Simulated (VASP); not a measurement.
# Bi4P3SeO15 (a cell with a defect) in VASP: electric field gradients with PBEsol

Aim: the electric field gradients of Bi4P3SeO15 (a cell with a defect) with PBEsol.

Everything below comes from runs of VASP 6.6.1. Logs are shortened: lines on timing, memory, paths and dates and some standing lists are left out, and cuts for length are marked.

### Step 1. The cell of the first run

The cell holds a defect, 23 atoms: a = 8.611 Å, b = 6.355 Å, c = 8.610 Å, α = 68.35°, β = 47.94°, γ = 68.34°.

### Step 2. Electric field gradients, PBEsol, collinear spin

The input, INCAR:

```
ALGO     = Normal         # electronic algorithm
EDIFF    = 1E-8           # SCF threshold, eV
ENCUT    = 520            # plane-wave cutoff, eV
GGA      = PS             # functional
ISIF     = 2              # what is computed and relaxed
ISMEAR   = 0              # smearing method
ISPIN    = 2              # spin polarisation
KPAR     = 2            
LASPH    = True           # aspherical terms in the spheres
LCHARG   = False          # write CHGCAR
LEFG     = True         
LORBIT   = 11             # projections on sites
LREAL    = Auto         
LWAVE    = False          # write WAVECAR
MAGMOM   = 0.15 0.01 0 0 0 0 0 0.03 0.01 0.01 0 0 0 0 0 0 0 0.03 0.02 0.09 0.01 0 0 # initial moments
NBANDS   = 106            # bands
NCORE    = 2            
NELM     = 150            # most SCF steps
NUPDOWN  = 1.0            # fixed moment
PREC     = Accurate       # precision mode
SIGMA    = 0.01           # smearing width, eV
```

The input, KPOINTS:

```
Automatic mesh
0
Gamma
  2 2 2
  0.5 0.5 0.5
```

The input, POSCAR:

```
Bi4P3SeO15
1.0
   -0.4294805951      7.1978263517      4.7064667086
    4.2955025476      0.0000000000      4.6829529711
    4.7249831427      7.1978263517     -0.0235137375
Bi P Se O
4 3 1 15
Direct
    0.3646788966      0.7921699427      0.3864236560
    0.8758761311      0.2429612879      0.8717088465
    0.1347335265      0.7381885652      0.1232385767
    0.6251395956      0.2403999878      0.6211721894
    0.3737091939      0.2970917378      0.3778798984
    0.1312265592      0.2235674152      0.1142458922
    0.6365968014      0.7156397600      0.6179835599
    0.8346396093      0.7366981954      0.9260801028
    0.3260820939      0.5279505050      0.2577989934
    0.7662143545      0.0101754496      0.8151259935
    0.3122682558      0.3634385727      0.9339119074
    0.8164066628      0.8564348108      0.4395608833
    0.0495552797      0.1477142828      0.0306592345
    0.5476100894      0.6509035595      0.5363592952
    0.2102944882      0.9891872640      0.2069015441
    0.7157472470      0.4734993806      0.7037285769
    0.4565803118      0.3642263233      0.4636353526
    0.9769858817      0.8425973103      0.9496362426
    0.1768679290      0.1773504333      0.5555086228
    0.0191176419      0.6146278310      0.7013420131
    0.5407050512      0.1198714804      0.2294446198
    0.4650487559      0.8641259863      0.7933839901
    0.9550724411      0.3784944830      0.2828358355
```

Potentials or basis: VASP PAW PBE potentials, release 64 (Bi_d, P, Se, O).

The run is started by

```console
> cat potpaw_PBE.64/Bi_d/POTCAR potpaw_PBE.64/P/POTCAR potpaw_PBE.64/Se/POTCAR potpaw_PBE.64/O/POTCAR > POTCAR
> mpirun -np 4 vasp_std > vasp.out
```

OUTCAR:

```text
EDIFF = 1E-8
   ENCUT = 520
   GGA = PS
   ISIF = 2
   ISMEAR = 0
   ISPIN = 2
   LASPH = True
   LORBIT = 11
   LREAL = Auto
   NELM = 150
   NUPDOWN = 1.0
   PREC = Accurate

 ion  position               nearest neighbor table
   1  0.365  0.792  0.386-  14 2.40  15 2.41  21 2.44  17 2.50   9 2.54  20 2.62  19 2.70   5 3.15
                             5 3.21   8 3.27
   2  0.876  0.243  0.872-  19 2.21  10 2.34  18 2.36  16 2.40  13 2.44  21 2.53  20 2.53   8 3.19
                             8 3.20
   3  0.135  0.738  0.123-  12 2.34   9 2.37  15 2.39  13 2.41  18 2.42  22 2.44  23 2.64  11 2.74
                             6 3.05   6 3.31
   4  0.625  0.240  0.621-  11 2.32  17 2.36  16 2.38  14 2.40  10 2.45  23 2.49  22 2.63  12 2.74
                             7 3.05   7 3.31
   5  0.374  0.297  0.378-  21 1.54   9 1.55  17 1.55  19 1.55   1 3.15   1 3.21
   6  0.131  0.224  0.114-  23 1.54  11 1.55  15 1.56  13 1.56   3 3.05   3 3.31
   7  0.637  0.716  0.618-  12 1.54  22 1.54  14 1.55  16 1.56   4 3.05   4 3.31
   8  0.835  0.737  0.926-  20 1.72  18 1.74  10 1.75   2 3.19   2 3.20   1 3.27
   9  0.326  0.528  0.258-   5 1.55   3 2.37   1 2.54
  10  0.766  0.010  0.815-   8 1.75   2 2.34   4 2.45
  11  0.312  0.363  0.934-   6 1.55   4 2.32   3 2.74
  12  0.816  0.856  0.440-   7 1.54   3 2.34   4 2.74
  13  0.050  0.148  0.031-   6 1.56   3 2.41   2 2.44
  14  0.548  0.651  0.536-   7 1.55   4 2.40   1 2.40
  15  0.210  0.989  0.207-   6 1.56   3 2.39   1 2.41
  16  0.716  0.473  0.704-   7 1.56   4 2.38   2 2.40
  17  0.457  0.364  0.464-   5 1.55   4 2.36   1 2.50
  18  0.977  0.843  0.950-   8 1.74   2 2.36   3 2.42
  19  0.177  0.177  0.556-   5 1.55   2 2.21   1 2.70
  20  0.019  0.615  0.701-   8 1.72   2 2.53   1 2.62
  21  0.541  0.120  0.229-   5 1.54   1 2.44   2 2.53
  22  0.465  0.864  0.793-   7 1.54   3 2.44   4 2.63
  23  0.955  0.378  0.283-   6 1.54   4 2.49   3 2.64

  LATTYP: Found a base centered monoclinic cell.
 ALAT       =     9.4500833001
 B/A-ratio  =     1.5233360645
 C/A-ratio  =     0.6724422597
 COS(beta)  =    -0.6722879952

  Lattice vectors:

 A1 = (  -4.7249831427,   7.1978263517,   0.0235137375)
 A2 = (  -4.7249831427,  -7.1978263517,   0.0235137375)
 A3 = (   4.2955025476,   0.0000000000,   4.6829529711)

Analysis of symmetry for initial positions (statically):
=====================================================================
 Subroutine PRICEL returns:
 Original cell was already a primitive cell.

 Routine SETGRP: Setting up the symmetry group for a
 base centered monoclinic supercell.

 Subroutine GETGRP returns: Found  1 space group operations
[... 1838 lines left out ...]
      5.07199      5.40631      5.41696         0.004107     -0.007381     -0.011388
      4.78628     12.57881      5.23956         0.035785      0.006890     -0.010397
      3.69533      1.85684      4.08812        -0.034924      0.002479     -0.007375
      3.69918      8.97074      4.05337        -0.026837      0.002645     -0.007727
      2.90113      5.40981      3.14123         0.001050      0.009502     -0.001869
      1.44379      1.76687      1.66188         0.010672     -0.004311      0.015714
[... 15 lines left out ...]
      7.26085      9.05798      6.21674         0.030061     -0.002348     -0.005111
      2.55203      8.91025      6.26084         0.026428      0.001659     -0.007586
 -----------------------------------------------------------------------------------
    total drift:                                0.018806      0.005555     -0.005091

  FREE ENERGIE OF THE ION-ELECTRON SYSTEM (eV)
  ---------------------------------------------------
  free  energy   TOTEN  =      -155.5819242569 eV

  energy  without entropy=     -155.5819242569  energy(sigma->0) =     -155.58192426

 Electric field gradients (V/A^2)
---------------------------------------------------------------------
 ion       V_xx      V_yy      V_zz      V_xy      V_xz      V_yz
---------------------------------------------------------------------
   1    -765.714   646.205   119.509   -74.871   768.749    20.134
   2    -176.892   214.648   -37.756   -23.716   -94.622    21.933
   3     -21.463    17.943     3.520     3.896    -9.395     4.386
   4     -56.997    42.171    14.826    -5.961    -8.362    -8.827
   5      -8.762     6.106     2.657     2.098    -4.988     0.522
   6     -10.220    13.614    -3.394     1.349     0.579     1.176
[... 15 lines left out ...]
  22      70.576   -66.355    -4.221     0.690   -10.146    -2.617
  23      68.898   -63.962    -4.936    -2.862    -8.739     1.874
---------------------------------------------------------------------

 Electric field gradients after diagonalization (V/A^2)
 (convention: |V_zz| > |V_xx| > |V_yy|)
----------------------------------------------------------------------
 ion       V_xx      V_yy      V_zz     asymmetry (V_yy - V_xx)/ V_zz
----------------------------------------------------------------------
   1     653.692   559.490 -1213.182       0.078
   2     219.316     5.743  -225.058       0.949
   3      19.214     5.990   -25.205       0.525
   4      44.886    13.553   -58.439       0.536
   5       6.409     4.496   -10.905       0.175
   6     -10.334    -3.441    13.775       0.500
[... 15 lines left out ...]
  22     -66.466    -5.469    71.935       0.848
  23     -64.072    -5.916    69.988       0.831
----------------------------------------------------------------------

           NMR quadrupolar parameters

 Cq : quadrupolar parameter    Cq=e*Q*V_zz/h
 eta: asymmetry parameters     (V_yy - V_xx)/ V_zz
 Q  : nuclear electric quadrupole moment in mb (millibarn)
----------------------------------------------------------------------
 ion       Cq(MHz)       eta       Q (mb)
----------------------------------------------------------------------
   1      -2.933       0.078       1.000
   2      -0.544       0.949       1.000
   3      -0.061       0.525       1.000
   4      -0.141       0.536       1.000
   5      -0.026       0.175       1.000
   6       0.033       0.500       1.000
[... 15 lines left out ...]
  22       0.174       0.848       1.000
  23       0.169       0.831       1.000
----------------------------------------------------------------------

 total charge

# of ion       s       p       d       tot
------------------------------------------
    1        1.658   0.857   9.985  12.500
    2        1.669   0.778  10.031  12.478
    3        1.690   0.703  10.020  12.413
    4        1.686   0.706  10.019  12.411
    5        0.917   1.520   0.000   2.437
    6        0.918   1.515   0.000   2.433
[... 15 lines left out ...]
   22        1.569   3.536   0.000   5.105
   23        1.570   3.533   0.000   5.103
--------------------------------------------------
tot         34.500  62.461  40.423 137.385

 magnetization (x)

# of ion       s       p       d       tot
------------------------------------------
    1        0.002   0.322   0.004   0.328
    2        0.003   0.018   0.001   0.022
    3        0.000   0.003   0.000   0.004
    4        0.000   0.004   0.000   0.004
    5        0.000   0.005   0.000   0.005
    6        0.000   0.000   0.000   0.001
[... 15 lines left out ...]
   22        0.000   0.001   0.000   0.001
   23        0.000   0.001   0.000   0.001
--------------------------------------------------
tot          0.041   0.537   0.029   0.607
```

OSZICAR:

```text
N       E                     dE             d eps       ncg     rms          rms(c)
DAV:   1     0.221650592193E+04    0.22165E+04   -0.82496E+04  3392   0.179E+03
DAV:   2     0.215990785271E+03   -0.20005E+04   -0.19086E+04  3704   0.496E+02
DAV:   3    -0.150024131914E+03   -0.36601E+03   -0.35269E+03  3778   0.224E+02
[... 13 lines left out ...]
DAV:  17    -0.155581923860E+03   -0.14719E-06   -0.18087E-06  4064   0.561E-03    0.198E-03
DAV:  18    -0.155581924097E+03   -0.23639E-06   -0.24832E-07  3984   0.223E-03    0.117E-03
DAV:  19    -0.155581924227E+03   -0.12974E-06   -0.77357E-08  3776   0.117E-03    0.469E-04
DAV:  20    -0.155581924241E+03   -0.14395E-07   -0.14249E-08  2568   0.640E-04    0.174E-04
DAV:  21    -0.155581924253E+03   -0.12140E-07   -0.62625E-09  2176   0.366E-04    0.136E-04
DAV:  22    -0.155581924257E+03   -0.37471E-08   -0.21665E-09  2168   0.235E-04
   1 F= -.15558192E+03 E0= -.15558192E+03  d E =-.209838E-12  mag=     1.0000
```

Run time: 7.3 min. Hardware: 4 MPI ranks of Intel Xeon Platinum 8259CL at 2.50GHz (Skylake/Cascade Lake), shared host; peak memory 0.49 GiB.

Results:

```
Free energy                                           : -155.5819 eV
Pressure                                              : 1.7 GPa
Largest force                                         : 0.344 eV/Å
Net moment                                            : 1.00 μB per cell
Site moments                                          : Bi +0.33, +0.02, +0.00 (each value once); P +0.01, +0.00 (each value once); Se +0.07; O +0.01, +0.00, +0.02, +0.08 (each value once) μB
Largest electric field gradient by atom               : Bi -1213.2, -225.1, -25.2, -58.4; P -10.9, +13.8, +15.6; Se -254.9; O +81.0, +139.4, +75.7, +75.8, +82.3, +80.3, +81.1, +86.2, +82.0, +132.3, +87.8, +105.0, +69.5, +71.9, +70.0 V/Å²
Valence electrons inside the program's atomic spheres : Bi 12.50, 12.48, 12.41 (each value once); P 2.44, 2.43 (each value once); Se 3.88; O 5.12, 5.01, 5.11, 4.98, 5.10 (each value once)
```

Forces in eV/Å, atoms in the order of the input:
```
Bi   0.004 -0.007 -0.011
Bi   0.036  0.007 -0.010
Bi  -0.035  0.002 -0.007
Bi  -0.027  0.003 -0.008
P    0.001  0.010 -0.002
P    0.011 -0.004  0.016
P   -0.013  0.003  0.005
Se   0.111  0.042 -0.322
O    0.005 -0.029  0.008
O    0.065 -0.152  0.106
O   -0.001  0.000  0.018
O    0.004  0.002  0.020
O   -0.003 -0.022  0.002
O    0.007 -0.026  0.001
O   -0.002  0.026 -0.001
O    0.002  0.024  0.001
O    0.000  0.020 -0.003
O    0.055  0.145  0.137
O   -0.005 -0.005 -0.002
O   -0.237 -0.039  0.060
O   -0.035  0.002  0.008
O    0.030 -0.002 -0.005
O    0.026  0.002 -0.008
```

Electric field gradients, principal values (V/Å²):
| atom | least | middle | greatest (by size) |
| --- | --- | --- | --- |
| 1 Bi | 559.490 | 653.692 | -1213.182 |
| 2 Bi | 5.743 | 219.316 | -225.058 |
| 3 Bi | 5.990 | 19.214 | -25.205 |
| 4 Bi | 13.553 | 44.886 | -58.439 |
| 5 P | 4.496 | 6.409 | -10.905 |
| 6 P | -3.441 | -10.334 | 13.775 |
| 7 P | -6.952 | -8.628 | 15.580 |
| 8 Se | 67.810 | 187.098 | -254.908 |
| 9 O | -24.287 | -56.671 | 80.958 |
| 10 O | -30.990 | -108.383 | 139.373 |
| 11 O | -4.385 | -71.285 | 75.670 |
| 12 O | -6.212 | -69.633 | 75.844 |
| 13 O | -10.959 | -71.315 | 82.274 |
| 14 O | -7.115 | -73.178 | 80.294 |
| 15 O | -6.742 | -74.324 | 81.066 |
| 16 O | -13.766 | -72.476 | 86.242 |
| 17 O | -19.238 | -62.764 | 82.003 |
| 18 O | -33.053 | -99.224 | 132.277 |
| 19 O | -19.347 | -68.415 | 87.761 |
| 20 O | -32.655 | -72.354 | 105.009 |
| 21 O | -4.646 | -64.853 | 69.498 |
| 22 O | -5.469 | -66.466 | 71.935 |
| 23 O | -5.916 | -64.072 | 69.988 |

Caveat: the k points lie up to 0.54 Å⁻¹ apart; without QUAD_EFG the Cq values of the log hold for a quadrupole moment of 1 mb, not for the nuclei; the PAW data sets were made with another functional, which shifts forces and pressure a little; the total moment is fixed, so each spin has its own Fermi level and the state may be an excited one.
